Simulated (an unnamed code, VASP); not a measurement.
# Al48Cl47O48 (V_Cl): VASP beside the unnamed code

Aim: how closely do two programs agree when they are given the same cell, functional and k mesh? The cell is taken from a series of runs on this material, whose earlier steps may have relaxed, scaled, displaced or heated it; both programs get it as it stands.

Main program and level: unnamed code; plane waves, with VASP 6.6.1 beside it; PBEsol.

### Step 1. Starting point

The cell holds 143 atoms: 48 Al, 47 Cl and 48 O. Its edges and angles: a = 12.555 Å, b = 10.914 Å, c = 16.575 Å, α = 90.0°, β = 90.0°, γ = 90.0°. It derives from AlClO (AlClO (Pmmn)). Nearest the centre at fractional (0.500, 0.667, 0.349): O131 at 2.53 Å, Al21 at 2.55 Å, Al33 at 2.55 Å, Cl69 at 3.16 Å, Cl92 at 3.16 Å, O112 at 3.23 Å, O116 at 3.23 Å, O124 at 3.23 Å.

### Step 2. The unnamed code: single point, PBEsol

The unnamed code runs on its default PAW (the set named soft_2) files.

With cell and atoms fixed, the geometry can't cause a difference; cores, projectors, grids and the points listed under the comparison can.

The input, input.yaml:

```yaml
crystal:
  lattice:
    - [12.55540489, 0.0, 0.0]
    - [0.0, 10.91360118, 0.0]
    - [0.0, 0.0, 16.57495399]
  atoms:
    - { symbol: Al, position: [0.12413630288, 0.0006711509, 0.44991478556] }
    - { symbol: Al, position: [0.00010871789, 0.1668626072, 0.05004070903] }
[... 6 atom lines left out ...]
    - { symbol: Cl, position: [0.00010773961, 0.00029592999, 0.84931738828] }
[... 3 atom lines left out ...]
    - { symbol: Al, position: [0.12413595695, 0.33271366884, 0.44991107065] }
[... 3 atom lines left out ...]
    - { symbol: O, position: [0.12479788313, 0.49977418593, 0.477319599] }
[... 2 atom lines left out ...]
    - { symbol: Al, position: [0.000103194, 0.49880731079, 0.5511238877] }
    - { symbol: Cl, position: [0.00010921923, 0.33341947406, 0.84932007153] }
[... 2 atom lines left out ...]
    - { symbol: O, position: [0.00010070508, 0.33323068692, 0.52373645694] }
    - { symbol: Al, position: [0.12221046527, 0.66669418883, 0.45124070396] }
[... 3 atom lines left out ...]
    - { symbol: O, position: [0.12479804052, 0.83361374536, 0.47732176981] }
    - { symbol: O, position: [0.00011001092, 0.66686177706, 0.02389674979] }
[... 1 atom line left out ...]
    - { symbol: Al, position: [0.00010062376, 0.83457826498, 0.55112583395] }
    - { symbol: Cl, position: [0.00011181199, 0.66685175629, 0.84928844754] }
    - { symbol: Cl, position: [0.12488993911, 0.83609984385, 0.65304271156] }
[... 1 atom line left out ...]
    - { symbol: O, position: [0.00010110084, 0.66669377157, 0.52513572048] }
[... 7 atom lines left out ...]
    - { symbol: Al, position: [0.24903701, 0.16669370838, 0.55023226226] }
    - { symbol: Cl, position: [0.25015211309, 0.00013531048, 0.84935864785] }
[... 2 atom lines left out ...]
    - { symbol: O, position: [0.24903446532, 0.00152696863, 0.52374838129] }
[... 12 atom lines left out ...]
    - { symbol: Al, position: [0.35577038897, 0.66669331183, 0.45751102049] }
[... 3 atom lines left out ...]
    - { symbol: O, position: [0.37065388221, 0.83435178119, 0.47629316413] }
    - { symbol: O, position: [0.25009036263, 0.66686217581, 0.02391648643] }
[... 1 atom line left out ...]
    - { symbol: Al, position: [0.24675019658, 0.83734191409, 0.55204025975] }
    - { symbol: Cl, position: [0.25013825627, 0.66685482259, 0.84934200126] }
    - { symbol: Cl, position: [0.37774085577, 0.8260270395, 0.64786966681] }
[... 1 atom line left out ...]
    - { symbol: O, position: [0.24468410852, 0.66669401972, 0.52679108871] }
    - { symbol: Al, position: [0.62692088038, 0.00092034518, 0.4490474966] }
[... 3 atom lines left out ...]
    - { symbol: O, position: [0.62502202308, 0.16669346641, 0.47513235323] }
    - { symbol: O, position: [0.50010986523, 0.00018228028, 0.02400671165] }
[... 1 atom line left out ...]
    - { symbol: Al, position: [0.50010089588, 0.166693522, 0.54810625929] }
    - { symbol: Cl, position: [0.50011171331, 0.00016762129, 0.84936744144] }
[... 1 atom line left out ...]
    - { symbol: O, position: [0.62506564723, 0.16686192108, 0.97701485783] }
    - { symbol: O, position: [0.50010166182, -0.00044628272, 0.52097224339] }
[... 3 atom lines left out ...]
    - { symbol: Cl, position: [0.62498591292, 0.50036566201, 0.15180989595] }
[... 3 atom lines left out ...]
    - { symbol: Al, position: [0.50010103578, 0.49952635271, 0.5440286192] }
[... 7 atom lines left out ...]
    - { symbol: O, position: [0.62954757844, 0.83435227301, 0.47629186541] }
[... 3 atom lines left out ...]
    - { symbol: Cl, position: [0.50011299857, 0.66685530083, 0.84936958414] }
[... 7 atom lines left out ...]
    - { symbol: O, position: [0.87596712616, 0.16669316598, 0.47625966458] }
[... 3 atom lines left out ...]
    - { symbol: Cl, position: [0.75006784224, 0.0001374797, 0.8493612437] }
[... 2 atom lines left out ...]
    - { symbol: O, position: [0.75116735901, 0.00152700346, 0.5237470869] }
[... 3 atom lines left out ...]
    - { symbol: Cl, position: [0.8751863608, 0.50029778181, 0.15166553351] }
    - { symbol: O, position: [0.87540384551, 0.49977412294, 0.47732043435] }
[... 2 atom lines left out ...]
    - { symbol: Al, position: [0.75345691173, 0.4960408159, 0.55203803404] }
    - { symbol: Cl, position: [0.75006641539, 0.33357812754, 0.84936301835] }
    - { symbol: Cl, position: [0.87531564738, 0.49729876847, 0.65304167696] }
[... 1 atom line left out ...]
    - { symbol: O, position: [0.75116872427, 0.33185932952, 0.52374523553] }
[... 4 atom lines left out ...]
    - { symbol: O, position: [0.87540368387, 0.83361307999, 0.47732205737] }
[... 6 atom lines left out ...]
    - { symbol: O, position: [0.75551961593, 0.66669382037, 0.52679262895] }
  host:
    repeats: [4, 3, 2]
    atoms:
      - { symbol: Al, position: [0.5, 0.0, 0.90070797] }
      - { symbol: Al, position: [0.0, 0.5, 0.09929203] }
      - { symbol: Cl, position: [0.0, 0.0, 0.69836152] }
      - { symbol: Cl, position: [0.5, 0.5, 0.30163848] }
      - { symbol: O, position: [0.5, 0.5, 0.95323127] }
      - { symbol: O, position: [0.0, 0.0, 0.04676873] }
basis:
  ecutwfc: 420
  xc_grid: 2
hamiltonian:
  xc: pbesol
kpoints:
  mp_grid: { grid: [1, 1, 1] }
magnetization:
  spin_polarized: true
  initial_magnetization: 1
  spin_locking: { lock_magnetization: hard }
scf:
  occupations: { method: fermi_dirac, width: 0.01 }
  max_iter: 60
  n_extra_bands: 16
  lower_state_search: "off"
output:
  forces: true
checkpoint:
  read: "../exc.ground.q0_M1.run"
  write: "../exc0_q0_M1.ground.l1.5.run"
  compress: false
  write_wavefunctions: false
  write_every: 100000
```

Command:

```console
dft run input.yaml --threads 4 --pin off --max-ram 15073MiB --backend cpu --events-out ev --progress --plain --runs-dir out
```

Numbers of over 12 decimals in the logs are rounded to 6 here.

The log of the run:

```text
Warning: at least one further symmetry operation maps every atom of the structure, as the run holds it, onto an atom to within 2.21e-5 (fractional), and is not used: no operation is sought that the atoms, as the run holds them, miss by more than 2.00e-5, twice crystal.symmetry.tolerance (1.0e-5). The run uses 1 unitary operations. The run imposes no operation that its atoms and lattice do not hold. Figures that only  [...]
Warning: the band count 397 (scf.n_extra_bands) hosts the net moment |M| = 1.0000 μB (N_el = 761) but caps the reachable moment at 2·n_bands − N_el = 33.0000 μB, below the 524 bands that the automatic rule leaves for it — a moment growing past the seed, or the majority channel's smearing tail, pins there with fewer empty majority states than that count leaves; raise or omit scf.n_extra_bands unless the cap is intended
Warning: checkpoint.read: the run can stay near the saved state's solution: 143 site(s) moved relative to the saved geometry (max |Δs| = 2.808e-2 fractional); the SCF starts from the saved state under `checkpoint.density_extrapolation: transplant`, in force with no word given; its orbitals are not used off its sites. A run without `checkpoint.read` takes nothing of the state. A lower free energy from it at the same positions (and U, V and field ramp, if any), with starting moments typed, shows a solution that this start missed, and an equal or higher one rules none out (checkpoint.read, Limitations, in the input reference)
scf.n_extra_bands = 16 over 381 filled bands (N_el = 761.0): the run solves 397 bands
Engine: dft, aarch64-unknown-linux-gnu
Pseudopotentials: kind: paw
Pseudopotential: Al, paw, valence charge 3, recommended cutoff 420 eV (normal), Al.paw
Pseudopotential: Cl, paw, valence charge 7, recommended cutoff 420 eV (normal), Cl.paw
Pseudopotential: O, paw, valence charge 6, recommended cutoff 420 eV (normal), O.paw
Functional definition: PBEsol
  exchange = pbesol_x
  correlation = pbesol_c
Crystal: 143 atoms, lattice volume = 2271.178 Å³
Basis set: ecut = 420 eV, 44383 PW (Γ), exchange–correlation on 180×150×240 points (8 copies of the dense FFT grid, shifted against one another)
Bands: 397, of which v1, the nominal top of the filled ones, is band 381 counted from 1 (380 counted from 0)
Symmetry: 1 space group operations
Space group: P1 (ITA 1), of the structure as read, at distance tolerance 1.3e-4 Å
Magnetic group: BNS 1.1 (UNI 1), of the structure as read, at distance tolerance 1.3e-4 Å
k-points: 1
Non-local potential: Al, projectors of the file, l = 0: 2, l = 1: 2, l = 2: 1
Non-local potential: Cl, projectors of the file, l = 0: 2, l = 1: 2, l = 2: 2
Non-local potential: O, projectors of the file, l = 0: 2, l = 1: 2, l = 2: 1
PAW form: soft (Blöchl's): semilocal exchange-correlation on the pseudo side does not see the compensation charge
PAW frozen core: Al, regenerated for the run's functional, and the local potential with it (the file was generated under x = pbe(κ = 0.804, μ = 0.219515), c = pbe(β = 0.066725))
PAW frozen core: Cl, regenerated for the run's functional, and the local potential with it (the file was generated under x = pbe(κ = 0.804, μ = 0.219515), c = pbe(β = 0.066725))
PAW frozen core: O, regenerated for the run's functional, and the local potential with it (the file was generated under x = pbe(κ = 0.804, μ = 0.219515), c = pbe(β = 0.066725))
PAW one-centre angular grid: Al, 110 points (default); XC on 64 Gauss nodes
PAW one-centre angular grid: Cl, 110 points (default); XC on 64 Gauss nodes
PAW one-centre angular grid: O, 110 points (default); XC on 64 Gauss nodes
Initial density: read from a saved state, or passed on in memory by an earlier SCF of this step, an earlier step, the calling program or the single point that the run made first, carried with its atoms to this geometry
Starting moments: Σ|m| = 1 μB on 143 of 143 sites; this step starts from the density that it was given
Initial wavefunctions: pseudopotential atomic-orbital guess
Functional: x = pbesol(κ = 0.804, μ = 0.123457), c = pbesol(β = 0.046)
iter 1 solved again at ethr=8.44e-5 eV; its pass at ethr=3.10e-3 eV (dr2=6.42e-1 eV) is discarded
[...]
Free energy (F): -102173.921154 eV
Harris-Foulkes:  -102173.921154 eV  (|F-HF|=1.24e-8)
Internal energy: -102173.921154 eV  (E = F + TS)
E sigma→0 (E₀):  -102173.921154 eV
Fermi energy:    8.281403 (↑ 8.473046, ↓ 5.764543) eV
--- Per-component energies (eV) ---
  E_band       = -2142.247727
  E_kinetic    = 17401.058258
  E_local      = -48249.194400  (includes V_loc(G=0)·N_el)
  E_nonlocal   = 4113.328829
  E_hartree    = 19049.429873
  E_xc         = -10466.401047
  E_vxc        = -11724.286528  (∫ρ·V_xc dr)
  E_paw        = -59322.467798  (= ΣΔE_a)
  E_vpaw       = -1782.130113  (= ΣTr[D̂ρ^β])
  E_aug_tail   = 0.123813  (compensation charges beyond the density's cutoff)
  E_ewald      = -24706.097484
  E_core_change = 6.298802  (= ΣΔE_core)
  E_smearing   = -0.000000  (= −TS)
  E_closure    = -0.000000  (closes the sum)
  Σ components = -102173.921154   (vs F -102173.921154, Δ=0.00e0)
--- Forces (eV/Å), atoms counted from 1 ---
  atom   1  Al     0.10374924    -0.03061024    -0.02132887
  atom   2  Al     0.00026758    -0.00019858     0.07874709
  atom   3  Cl     0.00003897    -0.00191400     0.01741562
  atom   4  Cl    -0.00525324     0.00009672    -0.07199630
  atom   5  O     -0.08571633     0.00005597     0.03880996
  atom   6  O     -0.00001745     0.00376340    -0.02562989
  atom   7  Al     0.01910718    -0.00264236    -0.05321969
  atom   8  Al    -0.00010805     0.00008328    -0.07759134
  atom   9  Cl     0.00009707    -0.00084257     0.05841000
  atom  10  Cl    -0.05247750    -0.00011683     0.01489702
  atom  11  O     -0.00741463     0.00010160     0.01303393
  atom  12  O      0.00014888     0.02331850     0.04516656
  atom  13  Al     0.10380633     0.03088319    -0.02098558
  atom  14  Al     0.00024782     0.00432645     0.08787489
  atom  15  Cl     0.00003029     0.00169332     0.01746461
  atom  16  Cl    -0.00168016    -0.00204015    -0.08122030
  atom  17  O     -0.10724625    -0.05909466     0.07322280
  atom  18  O     -0.00011748    -0.00377247    -0.02588096
  atom  19  Al     0.01923836     0.00226803    -0.05300137
  atom  20  Al    -0.00009367     0.02304926    -0.07901021
  atom  21  Cl    -0.00001644     0.00098809     0.05822553
  atom  22  Cl    -0.05692141     0.00014582     0.01772117
  atom  23  O     -0.00721076    -0.00527747     0.01262583
  atom  24  O      0.00011895    -0.02332184     0.04508938
[...]
atom 136  O      0.10735383     0.05898585     0.07297442
  atom 137  O      0.02350045     0.00001052    -0.02892206
  atom 138  Al    -0.02394900    -0.00012875    -0.05617701
  atom 139  Al    -0.29552332    -0.02978249    -0.14170910
  atom 140  Cl     0.00945938     0.00015508     0.06253717
  atom 141  Cl     0.05692156    -0.00034725     0.01753047
  atom 142  O      0.00698802     0.00520973     0.01249267
  atom 143  O      0.48332269    -0.00006392     0.23624426
  max |Σ_I F_I| component: 4.97e-5 eV/Å
```

The job ended after 74 s (4 threads of Arm Neoverse V2, shared host; peak memory 5 GiB).

(Continued in part 2 of 2.)

[Lines on the potential files, build, host, timing and source positions are cut from VASP's logs without a mark.]

[Logs are printed without paths, hosts, clocks, repeated set-up lines and the standing remarks that a program may print on its own settings, such as how far it seeks lower states.]

[Hosts, paths, dates, database ids (printed as entryN), source tags and the programs' standing remarks are cut or masked in the printed files.]

[VASP runs that did not converge can be left out without a line of their own.]
